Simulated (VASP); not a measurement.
# Shielding tensors and field gradients of ZnF2, part 5 of 5

What are the shielding tensors of ZnF2? The cell is of the rutile type, one of the forms listed for this formula. The start is a cell from a database of measured crystal structures.

VASP 6.6.1, plane waves and PAW; the level of theory is named at each step.

So far. Step 2 (Ground state): The cell has a gap of 3.47 eV on this mesh and a pressure of +6.6 GPa, which holds the misfit of the given cell and coordinates with this functional, and any error of cutoff, mesh and data sets.

**4. Another functional, PAW release LDA 64 (continued)**

Level of this step: chemical shifts by linear response (GIPAW), LDA; plane waves and PAW (Zn, F) (VASP).

From OUTCAR (step 4):

```text
 Found     50 irreducible k-points:

   NELECT =      52.0000    total number of electrons

  Total       -2.0744167     -2.0744167     -2.4056161     -0.0000000      0.0000000      0.0000000
  in kB      -47.9129569    -47.9129569    -55.5626946     -0.0000000      0.0000000      0.0000000
  external PRESSURE =     -50.4628695 kB  Pullay stress =       0.0000000 kB

 POSITION                                       TOTAL-FORCE (eV/Angst)
 -----------------------------------------------------------------------------------
      2.35240      2.35240      1.56690        -0.000000      0.000000      0.000000
      0.00000      0.00000      0.00000        -0.000000      0.000000      0.000000
      3.77513      0.92967      1.56690         0.073171     -0.073171      0.000000
      3.28207      3.28207      0.00000        -0.073171     -0.073171      0.000000
      0.92967      3.77513      1.56690        -0.073171      0.073171      0.000000
      1.42273      1.42273      0.00000         0.073171      0.073171      0.000000
 -----------------------------------------------------------------------------------
    total drift:                               -0.000000      0.000000      0.000000

 Electric field gradients after diagonalization (V/A^2)
 (convention: |V_zz| > |V_xx| > |V_yy|)
----------------------------------------------------------------------
 ion       V_xx      V_yy      V_zz     asymmetry (V_yy - V_xx)/ V_zz
----------------------------------------------------------------------
   1     -12.628   -11.076    23.703       0.065
   2     -12.628   -11.076    23.703       0.065
   3      66.211    26.523   -92.735       0.428
   4      66.211    26.523   -92.735       0.428
   5      66.211    26.523   -92.735       0.428
   6      66.211    26.523   -92.735       0.428
----------------------------------------------------------------------

  ORBITAL MAGNETIC SUSCEPTIBILITY, excluding core contribution
 -------------------------------------------------------------
  Approximate magnetic susceptibility, pGv (10^-6 cm^3/mole)
     1        -37.319009          0.000000          0.000000
     2          0.000000        -37.319009          0.000000
     3          0.000000          0.000000        -36.698838
 -------------------------------------------------------------
  Approximate magnetic susceptibility, vGv (10^-6 cm^3/mole)
     1        -38.465306          0.000000          0.000000
     2         -0.000000        -38.465306          0.000000
     3          0.000000          0.000000        -37.819146

  BDIR labels direction of applied magnetic field (i.e. B0)
  For BDIR==1, B0 along x-axis, etc.
  Induced field listed along cartesian directions for each BDIR
 ------------------------------------------------------------------------------------------
                 EXCLUDING G=0 CONTRIBUTION              INCLUDING G=0 CONTRIBUTION
 ------------------------------------------------------------------------------------------
  ion  BDIR            X           Y           Z                X           Y           Z
          (   iso_shield        span        skew ) (   iso_shield        span        skew )
 ------------------------------------------------------------------------------------------
    1     1    1749.6921    -18.9657      0.0000        1758.8518    -18.9657      0.0000
          2     -18.9657   1749.6921      0.0000         -18.9657   1758.8518      0.0000
          3       0.0000      0.0000   1816.3429           0.0000      0.0000   1825.3782
          (    1771.9090     85.6165      0.1139 ) (    1781.0273     85.4921      0.1126 )

    2     1    1749.6921     18.9657      0.0000        1758.8518     18.9657      0.0000
          2      18.9657   1749.6921      0.0000          18.9657   1758.8518      0.0000
          3       0.0000      0.0000   1816.3429           0.0000      0.0000   1825.3782
          (    1771.9090     85.6165      0.1139 ) (    1781.0273     85.4921      0.1126 )

    3     1     327.0134    -28.1556     -0.0000         336.1731    -28.1556     -0.0000
          2     -28.1556    327.0134     -0.0000         -28.1556    336.1731     -0.0000
          3       0.0000     -0.0000    332.1524           0.0000     -0.0000    341.1877
          (     328.7264     56.3112     -0.1825 ) (     337.8447     56.3112     -0.1781 )

    4     1     327.0134     28.1556      0.0000         336.1731     28.1556      0.0000
          2      28.1556    327.0134      0.0000          28.1556    336.1731      0.0000
          3      -0.0000      0.0000    332.1524          -0.0000      0.0000    341.1877
          (     328.7264     56.3112     -0.1825 ) (     337.8447     56.3112     -0.1781 )

    5     1     327.0134    -28.1556     -0.0000         336.1731    -28.1556     -0.0000
          2     -28.1556    327.0134     -0.0000         -28.1556    336.1731     -0.0000
          3       0.0000     -0.0000    332.1524           0.0000     -0.0000    341.1877
          (     328.7264     56.3112     -0.1825 ) (     337.8447     56.3112     -0.1781 )

    6     1     327.0134     28.1556      0.0000         336.1731     28.1556      0.0000
          2      28.1556    327.0134      0.0000          28.1556    336.1731      0.0000
          3      -0.0000      0.0000    332.1524          -0.0000      0.0000    341.1877
          (     328.7264     56.3112     -0.1825 ) (     337.8447     56.3112     -0.1781 )
 ------------------------------------------------------------------------------------------

[... 10 parts as in an earlier step ...]

[... 1 further part left out ...]
```

The atoms bear forces, and field gradients depend strongly on their positions.

Numbers from this step:

* free energy (TOTEN): -27.00 eV
* Fermi energy: -1.380 eV
* pressure: -5.046 GPa
* gap on the k-mesh: 3.293 eV
* least direct gap on the k-mesh: 3.293 eV

Valence and core; the G = 0 term is that of a spherical sample. NMR shielding, by row:

| atom | isotropic shielding (ppm) | span (ppm) | skew | isotropic shielding without the G = 0 term (ppm) |
| --- | --- | --- | --- | --- |
| Zn1 | 1781 | 85.49 | 0.1126 | 1772 |
| Zn2 | 1781 | 85.49 | 0.1126 | 1772 |
| F3 | 337.8 | 56.31 | -0.1781 | 328.7 |
| F4 | 337.8 | 56.31 | -0.1781 | 328.7 |
| F5 | 337.8 | 56.31 | -0.1781 | 328.7 |
| F6 | 337.8 | 56.31 | -0.1781 | 328.7 |

Electric field gradients, by row:

| atom | Vxx (V/Å²) | Vyy (V/Å²) | Vzz (V/Å²) | asymmetry |
| --- | --- | --- | --- | --- |
| Zn1 | -12.63 | -11.08 | 23.7 | 0.065 |
| Zn2 | -12.63 | -11.08 | 23.7 | 0.065 |
| F3 | 66.21 | 26.52 | -92.73 | 0.428 |
| F4 | 66.21 | 26.52 | -92.73 | 0.428 |
| F5 | 66.21 | 26.52 | -92.73 | 0.428 |
| F6 | 66.21 | 26.52 | -92.73 | 0.428 |

Against the first run the largest change is -48.9 ppm, on Zn1.

**5. Summary**

This step: chemical shifts by linear response (GIPAW), PBE, LDA; plane waves and PAW (VASP 6.6.1).

This step runs nothing: it gathers the runs above.

Isotropic shieldings. Cost is wall time times ranks on a shared host. Shieldings by setting:

| run | ENCUT (eV) | k mesh | Zn1 a (ppm) | F3 f (ppm) | cost (core minutes) |
| --- | --- | --- | --- | --- | --- |
| first run | 560 | 6x6x8 | 1830 | 353.5 | 37.94 |
| another functional | 560 | 6x6x8 | 1781 | 337.8 | 40.97 |

**6. Outcome**

| Quantity | Value |
| --- | --- |
| Zn, isotropic shielding | 1830 ppm |
| F, isotropic shielding | 353.5 ppm |

At PBE the isotropic shieldings are Zn 1830 ppm; F 353.5 ppm. The widest tensor is that of Zn1, with a span (largest less smallest principal value) of 81.5 ppm. The largest field gradient is Vzz = -89.9 V/Å² at F3. Against the first shielding run, the one with another functional moves the shieldings by at most 49 ppm. Shifts were not obtained, since a shift is the shielding of a reference compound, computed alike, less these values. The G = 0 term is the part set by the sample's shape, taken here for a sphere. No finer mesh was run. The cell is of the rutile type, one of the forms listed for this formula. The given cell is kept, although it stands at +6.6 GPa at PBE and ENCUT = 560 eV, which holds the mismatch of the given cell with this functional and any basis-set error.

Wall times in the study that this comes from, which may hold more runs than are used here (VASP, ZnF2, 6 atoms), all on 2 MPI ranks of Intel Xeon Platinum 8259CL at 2.50GHz (Skylake/Cascade Lake), shared host:

| run | level | k-mesh | cutoff | wall time |
| --- | --- | --- | --- | --- |
| SCF | PBE | 4×4×6 | 520 eV | 31 s |
| NMR shieldings and field gradients | PBE | 6×6×8 | 560 eV | 19 min |
| NMR shieldings and field gradients | LDA | 6×6×8 | 560 eV | 20 min |

[Lines on the potential files, build, host, timing and source positions are cut from VASP's logs without a mark.]

[Logs are printed without paths, hosts, clocks, repeated set-up lines and the standing remarks that a program may print on its own settings, such as how far it seeks lower states.]

[Hosts, paths, dates, database ids (printed as entryN), source tags and the programs' standing remarks are cut or masked in the printed files.]
